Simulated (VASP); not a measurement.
# Core-hole spectrum of Li2O

Aim: an X-ray absorption edge of Li2O by the supercell core-hole method. The cell has space group Fm-3m. The start is a cell from a database of measured crystal structures.

Calculated with VASP 6.6.1; PBE; plane waves and PAW (O, O, Li_sv), in the first sound run; inputs show where later runs differ.

### Step 1. The structure

The structure is cubic, space group Fm-3m (No. 225). The conventional cell has a = 4.610 Å, b = 4.610 Å, c = 4.610 Å, α = 90.00°, β = 90.00°, γ = 90.00°. O has 8 Li at 2.00 Å nearest. Li has 4 O at 2.00 Å nearest. Farther neighbours and most contacts between anions are not listed.

### Step 2. Supercell without a hole

The cell without a hole gives, with ICORELEVEL = 1, the Kohn-Sham core levels of the initial state. It is a supercell, which puts a hole 5.6 Å from its nearest image.

INCAR reads:

```
SYSTEM = Li2O
PREC = Accurate
ENCUT = 500
EDIFF = 1E-05
NELM = 100
ISMEAR = 0
SIGMA = 0.05
LREAL = .FALSE.
ALGO = Normal
GGA = PE
NBANDS = 54
LWAVE = .FALSE.
LCHARG = .FALSE.
KPAR = 2
NCORE = 4
ICORELEVEL = 1
```

POSCAR reads:

```
Li2O
1.0
   -2.3050000000     -2.3050000000     -4.6100000000
   -2.3050000000     -2.3050000000      4.6100000000
   -2.3050000000      4.6100000000      2.3050000000
O O Li
1 5 12
Direct
    0.6666666667      0.0000000000      0.3333333333
    0.5000000000      0.5000000000      0.0000000000
    0.0000000000      0.0000000000      0.0000000000
    0.8333333333      0.5000000000      0.6666666667
    0.3333333333      0.0000000000      0.6666666667
    0.1666666667      0.5000000000      0.3333333333
    0.5416666667      0.6250000000      0.3333333333
    0.3750000000      0.1250000000      0.0000000000
    0.8750000000      0.6250000000      0.0000000000
    0.7083333333      0.1250000000      0.6666666667
    0.2083333333      0.6250000000      0.6666666667
    0.0416666667      0.1250000000      0.3333333333
    0.2916666667      0.8750000000      0.3333333333
    0.1250000000      0.3750000000      0.0000000000
    0.6250000000      0.8750000000      0.0000000000
    0.4583333333      0.3750000000      0.6666666667
    0.9583333333      0.8750000000      0.6666666667
    0.7916666667      0.3750000000      0.3333333333
```

KPOINTS reads:

```
Automatic mesh
0
Gamma
3 3 3
0 0 0
```

PAW data sets: O, O and Li_sv (PBE family, release 64).

The run is started by

```console
> mpirun -np 8 vasp_std
```

The log of the run:

```text
[banner, memory and clock lines left out]
running    8 mpi-ranks, on    1 nodes
 distrk:  each k-point on    4 cores,    2 groups
 distr:  one band on    4 cores,    1 groups

 POSCAR found type information on POSCAR O O Li
 POSCAR found :  3 types and      18 ions
|                                                                             |
|               ----> ADVICE to this user running VASP <----                  |
|                                                                             |
|     You have a (more or less) 'large supercell' and for larger cells it     |
|     might be more efficient to use real-space projection operators.         |
|     Therefore, try LREAL= Auto in the INCAR file.                           |
|     Mind: For very accurate calculation, you might also keep the            |
|     reciprocal projection scheme (i.e. LREAL=.FALSE.).                      |
|                                                                             |

 LDA part: xc-table for (Slater+PW92), standard interpolation
 POSCAR, INCAR and KPOINTS ok, starting setup
 FFT: planning ... GRIDC
 FFT: planning ... GRID_SOFT
 FFT: planning ... GRID
 WAVECAR not read
 entering main loop
       N       E                     dE             d eps       ncg     rms          rms(c)
DAV:   1     0.624332043106E+03    0.62433E+03   -0.31549E+04  1080   0.149E+03
DAV:   2    -0.131431253082E+02   -0.63748E+03   -0.59257E+03  1200   0.412E+02
DAV:   3    -0.871455517314E+02   -0.74002E+02   -0.73488E+02  1590   0.114E+02
DAV:   4    -0.960697718142E+02   -0.89242E+01   -0.88323E+01  1660   0.381E+01
DAV:   5    -0.967451059592E+02   -0.67533E+00   -0.67516E+00  1680   0.888E+00    0.184E+01
DAV:   6    -0.857863668469E+02    0.10959E+02   -0.38243E+01  1208   0.225E+01    0.649E+00
DAV:   7    -0.860721098423E+02   -0.28574E+00   -0.53408E+00  1602   0.631E+00    0.423E+00
DAV:   8    -0.860853039949E+02   -0.13194E-01   -0.60751E-01  1328   0.368E+00    0.111E+00
DAV:   9    -0.860729413263E+02    0.12363E-01   -0.14758E-01  1400   0.133E+00    0.241E-01
DAV:  10    -0.860777327811E+02   -0.47915E-02   -0.17530E-02  1560   0.419E-01    0.887E-02
DAV:  11    -0.860779347364E+02   -0.20196E-03   -0.92336E-04  1632   0.104E-01    0.608E-02
DAV:  12    -0.860778834699E+02    0.51267E-04   -0.18442E-04  1266   0.580E-02    0.748E-03
DAV:  13    -0.860778800510E+02    0.34189E-05   -0.29392E-05  1376   0.197E-02
   1 F= -.86077880E+02 E0= -.86077880E+02  d E =-.380193E-20
```

Elapsed: 10 s, on 8 MPI ranks of Intel Xeon 6975P-C (Granite Rapids), shared host; peak memory 1.3 GiB; 75 s of CPU time.

Lines that name or quote the potential files are left out of all logs, and their timing lines are given in words.

Parts of OUTCAR (step 2):

```text
ion  position               nearest neighbor table
   1  0.667  0.000  0.333-  15 2.00  17 2.00  12 2.00  13 2.00   7 2.00   8 2.00  18 2.00  10 2.00

  LATTYP: Found a base centered monoclinic cell.
 ALAT       =     5.6460738571
 B/A-ratio  =     1.7320508076
 C/A-ratio  =     1.0000000000
 COS(beta)  =    -0.3333333333

 Subroutine GETGRP returns: Found  4 space group operations
 (whereof  2 operations were pure point group operations)

The static configuration has the point symmetry C_2 .
 The point group associated with its full space group is C_2h.

 Found     10 irreducible k-points:

   k-points           NKPTS =     10   k-points in BZ     NKDIM =     10   number of bands    NBANDS=     54

   dimension x,y,z NGX =    42 NGY =   42 NGZ =   42
   dimension x,y,z NGXF=    84 NGYF=   84 NGZF=   84

   ENCUT  =  500.0 eV  36.75 Ry    6.06 a.u.  10.29 10.29 10.29*2*pi/ulx,y,z

   NELECT =      72.0000    total number of electrons

 k-points in reciprocal lattice and weights: Automatic mesh
   0.00000000  0.00000000  0.00000000       0.037
   0.33333333  0.00000000 -0.00000000       0.148
   0.00000000  0.33333333  0.00000000       0.074
   0.33333333  0.33333333  0.00000000       0.148
  -0.33333333  0.33333333  0.00000000       0.148
   0.00000000  0.00000000  0.33333333       0.074
   0.33333333  0.00000000  0.33333333       0.074
   0.00000000  0.33333333  0.33333333       0.148
   0.33333333  0.33333333  0.33333333       0.074
   0.33333333 -0.33333333  0.33333333       0.074

 the core state eigenenergies are
   1-  1s   -501.5736
   2-  1s   -501.5735
   3-  1s   -501.5735
   4-  1s   -501.5735
   5-  1s   -501.5735
   6-  1s   -501.5734
   7-
   8-
   9-
  10-
  11-
  12-
  13-
  14-
  15-
  16-
  17-
  18-

 E-fermi :   1.6954

 k-point     1 :       0.0000    0.0000    0.0000
  band No.  band energies     occupation
    ...
     32       0.9256      2.00000
     33       0.9256      2.00000
     34       1.3743      2.00000
     35       1.3743      2.00000
     36       1.3743      2.00000
     37       6.7047      0.00000
     38       8.7414      0.00000
     39       8.7414      0.00000
     40       8.9280      0.00000
     41       8.9280      0.00000
    ...

 k-point     2 :       0.3333    0.0000   -0.0000
  band No.  band energies     occupation
    ...
     32       0.5167      2.00000
     33       0.6753      2.00000
     34       0.8682      2.00000
     35       1.0342      2.00000
     36       1.2539      2.00000
     37       7.5187      0.00000
     38       8.2448      0.00000
     39       8.3825      0.00000
     40       8.6993      0.00000
     41       8.8399      0.00000
    ...

 k-point     3 :       0.0000    0.3333    0.0000
  band No.  band energies     occupation
    ...
     32       0.5333      2.00000
     33       1.0284      2.00000
     34       1.0285      2.00000
     35       1.2521      2.00000
     36       1.2521      2.00000
     37       7.4018      0.00000
     38       8.7414      0.00000
     39       8.7414      0.00000
     40       8.9280      0.00000
     41       8.9280      0.00000
    ...

  Total        0.6152361      0.6152361      0.6152196      0.0022087     -0.0009993     -0.0009993
  in kB        6.7074637      6.7074637      6.7072842      0.0240802     -0.0108943     -0.0108945
  external PRESSURE =       6.7074039 kB  Pullay stress =       0.0000000 kB

  energy-cutoff  :      500.00
  volume of cell :      146.96
      direct lattice vectors                 reciprocal lattice vectors
    -2.305000000 -2.305000000 -4.610000000    -0.180766450 -0.036153290 -0.108459870
    -2.305000000 -2.305000000  4.610000000    -0.108459870 -0.108459870  0.108459870
    -2.305000000  4.610000000  2.305000000    -0.144613160  0.144613160  0.000000000

 POSITION                                       TOTAL-FORCE (eV/Angst)
 -----------------------------------------------------------------------------------
     -2.30500     -0.00000     -2.30500        -0.000000     -0.000000      0.000000
     -2.30500     -2.30500      0.00000         0.000018     -0.000018      0.000000
      0.00000      0.00000      0.00000         0.000046     -0.000046      0.000000
     -4.61000      0.00000      0.00000        -0.000018      0.000018      0.000000
     -2.30500      2.30500      0.00000        -0.000046      0.000046      0.000000
     -2.30500     -0.00000      2.30500        -0.000000     -0.000000      0.000000
     -3.45750     -1.15250      1.15250         0.000444      0.000444     -0.000557
     -1.15250     -1.15250     -1.15250         0.000482      0.000483     -0.000606
     -3.45750     -3.45750     -1.15250         0.000538      0.000455     -0.000576
     -3.45750      1.15250     -1.15250         0.000483      0.000482     -0.000606
     -3.45750      1.15250      3.45750         0.000455      0.000538     -0.000576
     -1.15250      1.15250      1.15250         0.000522      0.000522     -0.000552
     -3.45750     -1.15250      3.45750        -0.000522     -0.000522      0.000552
     -1.15250     -1.15250      1.15250        -0.000455     -0.000538      0.000576
     -3.45750     -3.45750      1.15250        -0.000483     -0.000482      0.000606
     -3.45750      1.15250      1.15250        -0.000538     -0.000455      0.000576
     -5.76250     -1.15250      1.15250        -0.000482     -0.000483      0.000606
     -3.45750     -1.15250     -1.15250        -0.000444     -0.000444      0.000557
 -----------------------------------------------------------------------------------
    total drift:                                0.000000     -0.000002     -0.000001

  FREE ENERGIE OF THE ION-ELECTRON SYSTEM (eV)
  ---------------------------------------------------
  free  energy   TOTEN  =       -86.0778800510 eV

  energy  without entropy=      -86.0778800510  energy(sigma->0) =      -86.07788005

[... 3 further parts left out ...]
```

This step gave:

```
free energy (TOTEN) : -86.0779 eV
Fermi energy        : 1.695 eV
pressure            : 0.6707 GPa
```

The run ends at a pressure of 0.67 GPa, with forces up to 9.2e-4 eV/Å.

### Step 3. K edge, Wyckoff site O a, full hole

This step: supercell core-hole method, PBE, full hole; plane waves and PAW (O, O, Li_sv) (VASP 6.6.1).

One core electron is taken from the first atom, which POSCAR lists as a species of its own, and NELECT stays that of the neutral valence shell, so the cell is charged against a background. NBANDS covers the range above the edge. The first density still holds the charge taken from the core, which is what the BRMIX lines of the log report.

INCAR reads:

```
SYSTEM = Li2O
PREC = Accurate
ENCUT = 500
EDIFF = 1E-06
NELM = 100
ISMEAR = 0
SIGMA = 0.05
LREAL = .FALSE.
ALGO = Normal
GGA = PE
NBANDS = 120
LWAVE = .FALSE.
LCHARG = .FALSE.
KPAR = 2
ICORELEVEL = 2
CLNT = 1
CLN = 1
CLL = 0
CLZ = 1
CH_LSPEC = .TRUE.
CH_NEDOS = 1500
CH_SIGMA = 0.5
NELECT = 72
```

POSCAR is that of step 2.

KPOINTS is that of step 2.

The run is started by

```console
> mpirun -np 8 vasp_std
```

The log of the run:

```text
[banner, memory and clock lines left out]
running    8 mpi-ranks, on    1 nodes
 distrk:  each k-point on    4 cores,    2 groups
 distr:  one band on    1 cores,    4 groups

 POSCAR found type information on POSCAR O O Li
 POSCAR found :  3 types and      18 ions
|                                                                             |
|           W    W    AA    RRRRR   N    N  II  N    N   GGGG   !!!           |
|           W    W   A  A   R    R  NN   N  II  NN   N  G    G  !!!           |
|           W    W  A    A  R    R  N N  N  II  N N  N  G       !!!           |
|           W WW W  AAAAAA  RRRRR   N  N N  II  N  N N  G  GGG   !            |
|           WW  WW  A    A  R   R   N   NN  II  N   NN  G    G                |
|           W    W  A    A  R    R  N    N  II  N    N   GGGG   !!!           |
|                                                                             |
|     For optimal performance we recommend to set                             |
|       NCORE = 2 up to number-of-cores-per-socket                            |
|     NCORE specifies how many cores store one orbital (NPAR=cpu/NCORE).      |
|     This setting can greatly improve the performance of VASP for DFT.       |
|     The default, NCORE=1 might be grossly inefficient on modern             |
|     multi-core architectures or massively parallel machines. Do your        |
|     Unfortunately you need to use the default for GW and RPA                |
|     calculations (for HF NCORE is supported but not extensively tested      |
|     yet).                                                                   |
|                                                                             |

 [... a notice as in an earlier step ...]

 LDA part: xc-table for (Slater+PW92), standard interpolation
 POSCAR, INCAR and KPOINTS ok, starting setup
 FFT: planning ... GRIDC
 FFT: planning ... GRID_SOFT
 FFT: planning ... GRID
 WAVECAR not read
 entering main loop
       N       E                     dE             d eps       ncg     rms          rms(c)
DAV:   1     0.419787297407E+03    0.41979E+03   -0.23662E+04  2400   0.665E+02
DAV:   2    -0.178553978294E+03   -0.59834E+03   -0.55757E+03  2648   0.218E+02
DAV:   3    -0.241881583857E+03   -0.63328E+02   -0.59957E+02  4064   0.560E+01
DAV:   4    -0.248608785244E+03   -0.67272E+01   -0.66712E+01  3088   0.160E+01
DAV:   5    -0.248769035940E+03   -0.16025E+00   -0.16002E+00  3344   0.298E+00BRMIX: very serious problems
 the old and the new charge density differ
 old charge density:    73.00000 new   72.00001
BRMIX: very serious problems
 the old and the new charge density differ
 old charge density:    73.00000 new   72.00001
    0.298E+01
DAV:   6    -0.227187658186E+03    0.21581E+02   -0.19511E+01  2776   0.128E+01    0.723E+00
DAV:   7    -0.226909751977E+03    0.27791E+00   -0.26100E+00  3072   0.347E+00    0.347E+00
DAV:   8    -0.226848650332E+03    0.61102E-01   -0.20558E-01  3160   0.969E-01    0.186E+00
DAV:   9    -0.226851416047E+03   -0.27657E-02   -0.87853E-02  3056   0.818E-01    0.299E-01
DAV:  10    -0.226854999977E+03   -0.35839E-02   -0.12816E-02  3360   0.233E-01    0.163E-01
DAV:  11    -0.226855753015E+03   -0.75304E-03   -0.76213E-04  2840   0.847E-02    0.248E-02
DAV:  12    -0.226855768930E+03   -0.15915E-04   -0.12504E-04  3208   0.262E-02    0.157E-02
DAV:  13    -0.226855771177E+03   -0.22468E-05   -0.25660E-06  3104   0.451E-03    0.920E-03
DAV:  14    -0.226855772191E+03   -0.10143E-05   -0.26766E-06  2768   0.426E-03    0.135E-03
DAV:  15    -0.226855772223E+03   -0.32375E-07   -0.17641E-07  1848   0.111E-03
   1 F= -.22685577E+03 E0= -.22685577E+03  d E =-.170617E-17
 Starting Core_Hole_Spec
 Ending Core_Hole_Spec
```

It took 17 s on 8 MPI ranks; peak memory 1.5 GiB; 2.2 min of CPU time.

OUTCAR, selected parts (step 3):

```text
NELECT = 72

 ion  position               nearest neighbor table
   1  0.667  0.000  0.333-  15 2.00  17 2.00  12 2.00  13 2.00   7 2.00   8 2.00  18 2.00  10 2.00

 Found     10 irreducible k-points:

   k-points           NKPTS =     10   k-points in BZ     NKDIM =     10   number of bands    NBANDS=    120

 the core state eigenenergies are
   1-  1s   -568.5031
   2-  1s   -501.2385
   3-  1s   -501.5269
   4-  1s   -501.2385
   5-  1s   -501.5269
   6-  1s   -501.2339
   7-
   8-
   9-
  10-
  11-
  12-
  13-
  14-
  15-
  16-
  17-
  18-

 E-fermi :   2.0016

 k-point     1 :       0.0000    0.0000    0.0000
  band No.  band energies     occupation
    ...
     32       0.8672      2.00000
     33       0.8957      2.00000
     34       1.5221      2.00000
     35       1.7029      2.00000
     36       1.7089      2.00000
     37       6.5493      0.00000
     38       8.4873      0.00000
     39       8.5314      0.00000
     40       8.8270      0.00000
     41       9.1062      0.00000
    ...

 k-point     2 :       0.3333    0.0000   -0.0000
  band No.  band energies     occupation
    ...
     32       0.8572      2.00000
     33       1.0016      2.00000
     34       1.0856      2.00000
     35       1.3221      2.00000
     36       1.5278      2.00000
     37       7.2828      0.00000
     38       8.0973      0.00000
     39       8.2305      0.00000
     40       8.5625      0.00000
     41       8.8290      0.00000
    ...

  Total       -5.2206341     -5.2206341     -5.2487563     -0.0731040      0.0806120      0.0806120
  in kB      -56.9167119    -56.9167119    -57.2233076     -0.7969987      0.8788527      0.8788528
  external PRESSURE =     -57.0189105 kB  Pullay stress =       0.0000000 kB

 POSITION                                       TOTAL-FORCE (eV/Angst)
 -----------------------------------------------------------------------------------
     -2.30500     -0.00000     -2.30500        -0.000000     -0.000000     -0.000000
     -2.30500     -2.30500      0.00000        -0.340886      0.340886     -0.000000
      0.00000      0.00000      0.00000         0.008059     -0.008059     -0.000000
     -4.61000      0.00000      0.00000         0.340886     -0.340886      0.000000
     -2.30500      2.30500      0.00000        -0.008059      0.008059     -0.000000
     -2.30500     -0.00000      2.30500        -0.000000     -0.000000     -0.000000
     -3.45750     -1.15250      1.15250         0.598697      0.598697     -0.563797
     -1.15250     -1.15250     -1.15250         0.460820     -0.589517      0.597953
     -3.45750     -3.45750     -1.15250         0.081038      0.049957     -0.081228
     -3.45750      1.15250     -1.15250        -0.589517      0.460820      0.597953
     -3.45750      1.15250      3.45750         0.049957      0.081038     -0.081228
     -1.15250      1.15250      1.15250        -0.595940     -0.595940     -0.469398
     -3.45750     -1.15250      3.45750         0.595940      0.595940      0.469398
     -1.15250     -1.15250      1.15250        -0.049957     -0.081038      0.081228
     -3.45750     -3.45750      1.15250         0.589517     -0.460820     -0.597953
     -3.45750      1.15250      1.15250        -0.081038     -0.049957      0.081228
     -5.76250     -1.15250      1.15250        -0.460820      0.589517     -0.597953
     -3.45750     -1.15250     -1.15250        -0.598697     -0.598697      0.563797
 -----------------------------------------------------------------------------------
    total drift:                                0.000000     -0.000001     -0.000001

  FREE ENERGIE OF THE ION-ELECTRON SYSTEM (eV)
  ---------------------------------------------------
  free  energy   TOTEN  =      -226.8557722234 eV

  energy  without entropy=     -226.8557722234  energy(sigma->0) =     -226.85577222

[... 7 parts as in an earlier step ...]

[... 4 further parts left out ...]
```

This step gave:

| Item | Value |
| --- | --- |
| free energy (TOTEN) | -226.8558 eV |
| Fermi energy | 2.002 eV |

The imaginary dielectric function times 10^5 has structure finer than the step of the table below, so its rows give means over 1 eV, whole bins alone (the curve runs from 513 to 558 eV). Peaks (eV: height): xx 523.1: 35.0, 528.4: 58.2, 538.9: 21.5, 542.1: 31.3, 550.3: 10.5; zz 523.1: 37.8, 528.3: 56.2, 538.7: 21.8, 542.1: 32.6, 550.2: 13.5.

Smoothed further by a Gaussian, to a width of roughly 1 to 1.2 eV in all; heights scale with one over the cell volume; the energy axis is the program's own, and the fall at its high end is where NBANDS ends. Imaginary dielectric function times 10^5 against photon energy; means over each step:

```tsv
photon energy (eV)	xx	zz
514	9.6e-5	1.3e-4
515	0.0195	0.0239
516	0.184	0.208
517	0.101	0.107
518	0.00335	0.00329
519	0	0
520	0.0234	0.0309
521	1.39	1.25
522	11.6	10.8
523	31.5	33.7
524	24.5	22.6
525	7.81	6.23
526	5.86	7.11
527	26.0	28.6
528	51.7	51.7
529	44.5	41.6
530	18.7	19.1
531	7.03	6.88
532	2.25	2.02
533	4.27	4.54
534	7.02	7.07
535	6.14	6.73
536	5.26	5.97
537	5.54	4.30
538	13.8	14.4
539	19.2	18.5
540	9.12	10.1
541	14.3	13.6
542	28.9	29.4
543	16.9	16.7
544	6.22	5.82
545	3.58	3.48
546	6.98	7.44
547	6.99	6.20
548	7.06	6.91
549	7.97	7.79
550	9.98	12.2
551	8.52	8.58
552	4.56	2.88
553	0.687	0.452
554	0.0170	0.0130
555	2.8e-4	1.5e-4
```

The smoothed xx curve reaches a tenth of its top at about 522 eV.

[end of part 1 of 2]

[Lines on the potential files, build, host, timing and source positions are cut from VASP's logs without a mark.]

[Logs are printed without paths, hosts, clocks, repeated set-up lines and the standing remarks that a program may print on its own settings, such as how far it seeks lower states.]

[Hosts, paths, dates, database ids (printed as entryN), source tags and the programs' standing remarks are cut or masked in the printed files.]
